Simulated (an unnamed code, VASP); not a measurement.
# Cross-check of VGe3 between VASP and the unnamed code, part 2 of 2

Aim: how closely do two programs agree when they are given the same cell, functional and k mesh?

VASP 6.6.1 and the unnamed code.

So far. Step 2 (unnamed code: single point, PBE): The run ends at a pressure of 28.79 GPa.

The database entry behind the starting cell is an old determination (1944), so it need not match the best structure at ambient conditions.

### Step 4. Differences

Known differences besides the potentials themselves: the cutoff is 420 eV in the unnamed code and 410 eV in VASP; VASP leaves aspherical gradient terms in its spheres out (LASPH is not set), the unnamed code keeps them; site moments are counted in spheres of each program's own size. Total energies have different zeros and are not compared.

The two programs side by side:

```csv
quantity,unnamed code,VASP,difference
pressure (GPa),28.79,28.15,+0.64
pressure without the unnamed code's Pulay correction (GPa),28.72,28.15,+0.58
total moment (μB),2.60,2.58,+0.02
moment on V7 (μB),1.11,1.15,-0.04
moment on V8 (μB),1.11,1.15,-0.04
```

The unnamed code's pressure holds a Pulay correction of 0.07 GPa; VASP's holds none.

### Step 5. VASP: single point, r2SCAN with rVV10

A single point gives forces, pressure and levels at one fixed geometry, so differences don't come from the geometry; what else differs is listed under the comparison.

INCAR

```
SYSTEM = VGe3
PREC = Accurate
ENCUT = 410
EDIFF = 1E-06
NELM = 100
ISMEAR = -5
SIGMA = 0.1
LREAL = .FALSE.
ALGO = Normal
METAGGA = R2SCAN
LUSE_VDW = .TRUE.
IVDW_NL = 2
BPARAM = 11.95
CPARAM = 0.0093
LASPH = .TRUE.
NBANDS = 84
ISPIN = 2
MAGMOM = 0 0 0 0 0 0 2 2
LMAXMIX = 4
LORBIT = 11
LWAVE = .FALSE.
LCHARG = .FALSE.
KPAR = 4
NEDOS = 2001
```

POSCAR

```
VGe3
1.0
    4.7680000000      0.0000000000      0.0000000000
    0.0000000000      4.7680000000      0.0000000000
    0.0000000000      0.0000000000      4.7680000000
Ge V
6 2
Direct
    0.0000000000      0.5000000000      0.2500000000
    0.0000000000      0.5000000000      0.7500000000
    0.5000000000      0.2500000000      0.0000000000
    0.7500000000      0.0000000000      0.5000000000
    0.5000000000      0.7500000000      0.0000000000
    0.2500000000      0.0000000000      0.5000000000
    0.5000000000      0.5000000000      0.5000000000
    0.0000000000      0.0000000000      0.0000000000
```

KPOINTS

```
Automatic mesh
0
Gamma
7 7 7
0 0 0
```

PAW data sets: Ge_d and V_sv (PBE family, release 64).

Launch:

```console
mpirun -np 4 vasp_std
```

Numbers of over 12 decimals in the logs are rounded to 6 here.

The log of the run:

```text
[banner, memory and clock lines left out]
running    4 mpi-ranks, on    1 nodes
[...]
|                                                                             |
|               ----> ADVICE to this user running VASP <----                  |
|                                                                             |
|     You have switched on vdW-DFT.                                           |
|     This routine was written and supplied by Jiri Klimes. We recommend      |
|     that you carefully read and cite the following publications:            |
|       J. Klimes, D.R. Bowler, A. Michelides                                 |
|          J. Phys.: Cond Matt. 22 022201 (2010)                              |
|       J. Klimes, D.R. Bowler, A. Michelides                                 |
|          Phys. Rev. B. 83, 195131 (2011)                                    |
|     and references therein.                                                 |
|                                                                             |

[...]
Total rVV10 correction in eV:      2.5837588   111.8691565
Total rVV10 correction in eV:      2.5837588   111.8691565
Total rVV10 correction in eV:      2.5837588   111.8691565
Total rVV10 correction in eV:      2.5837588   111.8691565
   1 F= -.10531902E+03 E0= -.10531902E+03  d E =0.000000E+00  mag=     2.8745
|                                                                             |
|           W    W    AA    RRRRR   N    N  II  N    N   GGGG   !!!           |
|           W    W   A  A   R    R  NN   N  II  NN   N  G    G  !!!           |
|           W    W  A    A  R    R  N N  N  II  N N  N  G       !!!           |
|           W WW W  AAAAAA  RRRRR   N  N N  II  N  N N  G  GGG   !            |
|           WW  WW  A    A  R   R   N   NN  II  N   NN  G    G                |
|           W    W  A    A  R    R  N    N  II  N    N   GGGG   !!!           |
|                                                                             |
|     Tetrahedron method does not include variations of the Fermi             |
|     occupations, so forces and stress will be inaccurate. We suggest        |
|     using a different smearing scheme ISMEAR = 1 or 2 for metals in         |
|     relaxations.                                                            |
|                                                                             |
```

Hardware: 4 MPI ranks of AMD EPYC 7R43 (Zen 3), shared host.

From OUTCAR (step 5):

```text
  Total       15.8473245     15.8473245     15.8473245      0.0000000      0.0000000     -0.0000000
  in kB      234.2382387    234.2382387    234.2382387      0.0000000      0.0000000     -0.0000000
  external PRESSURE =     234.2382387 kB  Pullay stress =       0.0000000 kB

 POSITION                                       TOTAL-FORCE (eV/Angst)
 -----------------------------------------------------------------------------------
      0.00000      2.38400      1.19200        -0.000000      0.000000      0.000000
      0.00000      2.38400      3.57600         0.000000     -0.000000     -0.000000
      2.38400      1.19200      0.00000        -0.000000      0.000000     -0.000000
      3.57600      0.00000      2.38400         0.000000      0.000000      0.000000
      2.38400      3.57600      0.00000        -0.000000     -0.000000      0.000000
      1.19200      0.00000      2.38400        -0.000000     -0.000000     -0.000000
      2.38400      2.38400      2.38400         0.000000      0.000000      0.000000
      0.00000      0.00000      0.00000         0.000000      0.000000      0.000000
 -----------------------------------------------------------------------------------
    total drift:                                0.000000     -0.000000      0.000000

  FREE ENERGIE OF THE ION-ELECTRON SYSTEM (eV)
  ---------------------------------------------------
  free  energy   TOTEN  =      -105.3190234790 eV

  energy  without entropy=     -105.3190234790  energy(sigma->0) =     -105.31902348

 magnetization (x)
# of ion       s       p       d       tot
------------------------------------------
    1       -0.021  -0.021   0.006  -0.036
    2       -0.021  -0.021   0.006  -0.036
    3       -0.021  -0.021   0.006  -0.036
    4       -0.021  -0.021   0.006  -0.036
    5       -0.021  -0.021   0.006  -0.036
    6       -0.021  -0.021   0.006  -0.036
    7        0.024   0.031   1.337   1.392
    8        0.024   0.031   1.337   1.392
--------------------------------------------------
tot         -0.076  -0.061   2.707   2.571

[... 1 part as in an earlier step ...]

[... 2 further parts left out ...]
[key lines of the parts left out:]
E-fermi :  10.7829
```

SCAN-type functionals tend to overstate the moments of itinerant magnets. At this level the cell is under a pressure of 23.4 GPa, so at these settings it is away from equilibrium. With tetrahedra the forces and stress of a metal are not exact derivatives of the energy.

### Step 6. The unnamed code: single point, r2SCAN with rVV10

The same cell, functional, mesh and smearing now go to the unnamed code, which takes its cutoff from its data sets.

input.yaml

```yaml
crystal:
  lattice:
    - [4.768, 0.0, 0.0]
    - [0.0, 4.768, 0.0]
    - [0.0, 0.0, 4.768]
  atoms:
    - { symbol: Ge, position: [0.0, 0.5, 0.25] }
    - { symbol: Ge, position: [0.0, 0.5, 0.75] }
    - { symbol: Ge, position: [0.5, 0.25, 0.0] }
    - { symbol: Ge, position: [0.75, 0.0, 0.5] }
    - { symbol: Ge, position: [0.5, 0.75, 0.0] }
    - { symbol: Ge, position: [0.25, 0.0, 0.5] }
    - { symbol: V, position: [0.5, 0.5, 0.5], spin: 2.0 }
    - { symbol: V, position: [0.0, 0.0, 0.0], spin: 2.0 }
hamiltonian:
  xc: r2scan
  pseudopotentials: { kind: paw }
  dispersion: rvv10
magnetization:
  spin_polarized: true
kpoints:
  mp_grid: { grid: [7, 7, 7] }
scf:
  occupations: { method: tetrahedron }
output:
  forces: true
  stress: true
  write_density: true
  write_potential: true
  elf: true
  volumetric_format: npy
```

Launch:

```console
dft run input.yaml --threads 4 --pin off --max-ram 9216MiB --backend cpu --events-out ev --progress --plain --runs-dir out
```

The log of the run:

```text
Warning: output.forces, output.stress, relax.cell or npt_langevin: where a Kohn–Sham band that disperses or a degenerate level is filled in part under the method tetrahedron, the forces or the stress that this run publishes need not agree with its energy (scf.occupations.method in the input reference, under Limitations); prefer a smearing scheme for the forces or the stress
[...]
k-point 1 ↑: bands = [... 51 lower, 15.1438, 15.3715, 15.4073, 15.5799, 15.5799, 16.3745, 17.2936, 17.2936, ... 10 higher]
  k-point 2 ↑: bands = [... 51 lower, 15.0886, 15.7199, 15.7199, 16.3700, 16.3700, 16.9324, 16.9324, 17.0265, ... 10 higher]
  k-point 19 ↓: bands = [... 51 lower, 16.6271, 16.6271, 17.1295, 17.1295, 17.7442, 17.9607, 18.8860, 18.8860, ... 10 higher]
[key lines of the parts left out:]
SCF converged after 19 iterations
Magnetization: 2.8811 μB (56.4406 up, 53.5594 down)
Free energy (F): -31639.621835 eV
Fermi energy:    16.970623 eV
P = ⅓ Tr σ = 24.3351 GPa (243.351 kbar)
```

Wall time 15 s (4 threads of Intel Xeon Gold 6455B (Sapphire Rapids), shared host); peak memory 1.1 GiB.

The run ends at a pressure of 24.34 GPa.

### Step 7. Comparison

What differs besides the data sets and the points named for the pairs above, as far as they apply: VASP keeps PBE cores, the unnamed code makes them for the functional; the cutoff is 500 eV in the unnamed code and 410 eV in VASP. Total energies have different zeros and are not compared.

Both answers:

```csv
quantity,unnamed code,VASP,difference
pressure (GPa),24.34,23.42,+0.91
pressure without the unnamed code's Pulay correction (GPa),24.26,23.42,+0.83
total moment (μB),2.88,2.87,+0.01
moment on V7 (μB),1.34,1.39,-0.05
moment on V8 (μB),1.34,1.39,-0.05
```

The unnamed code's pressure holds a Pulay correction of 0.08 GPa; VASP's holds none.

### Step 8. Outcome

```yaml
difference_in_total_moment_single_point_pbe: 0.023 μB
difference_in_pressure_single_point_pbe: 0.64 GPa
difference_in_total_moment_single_point_r2scan_with_rvv10: 0.0066 μB
difference_in_pressure_single_point_r2scan_with_rvv10: 0.91 GPa
```

What this shows: The difference in pressure is 0.91 GPa (single point, r2SCAN with rVV10), within the 1 GPa picked in this series as the mark of a large difference. Such differences can come from data sets, numerical settings and the points named under the comparisons, not from the functional's error against experiment.

[Lines on the potential files, build, host, timing and source positions are cut from VASP's logs without a mark.]

[Logs are printed without paths, hosts, clocks, repeated set-up lines and the standing remarks that a program may print on its own settings, such as how far it seeks lower states.]

[Hosts, paths, dates, database ids (printed as entryN), source tags and the programs' standing remarks are cut or masked in the printed files.]
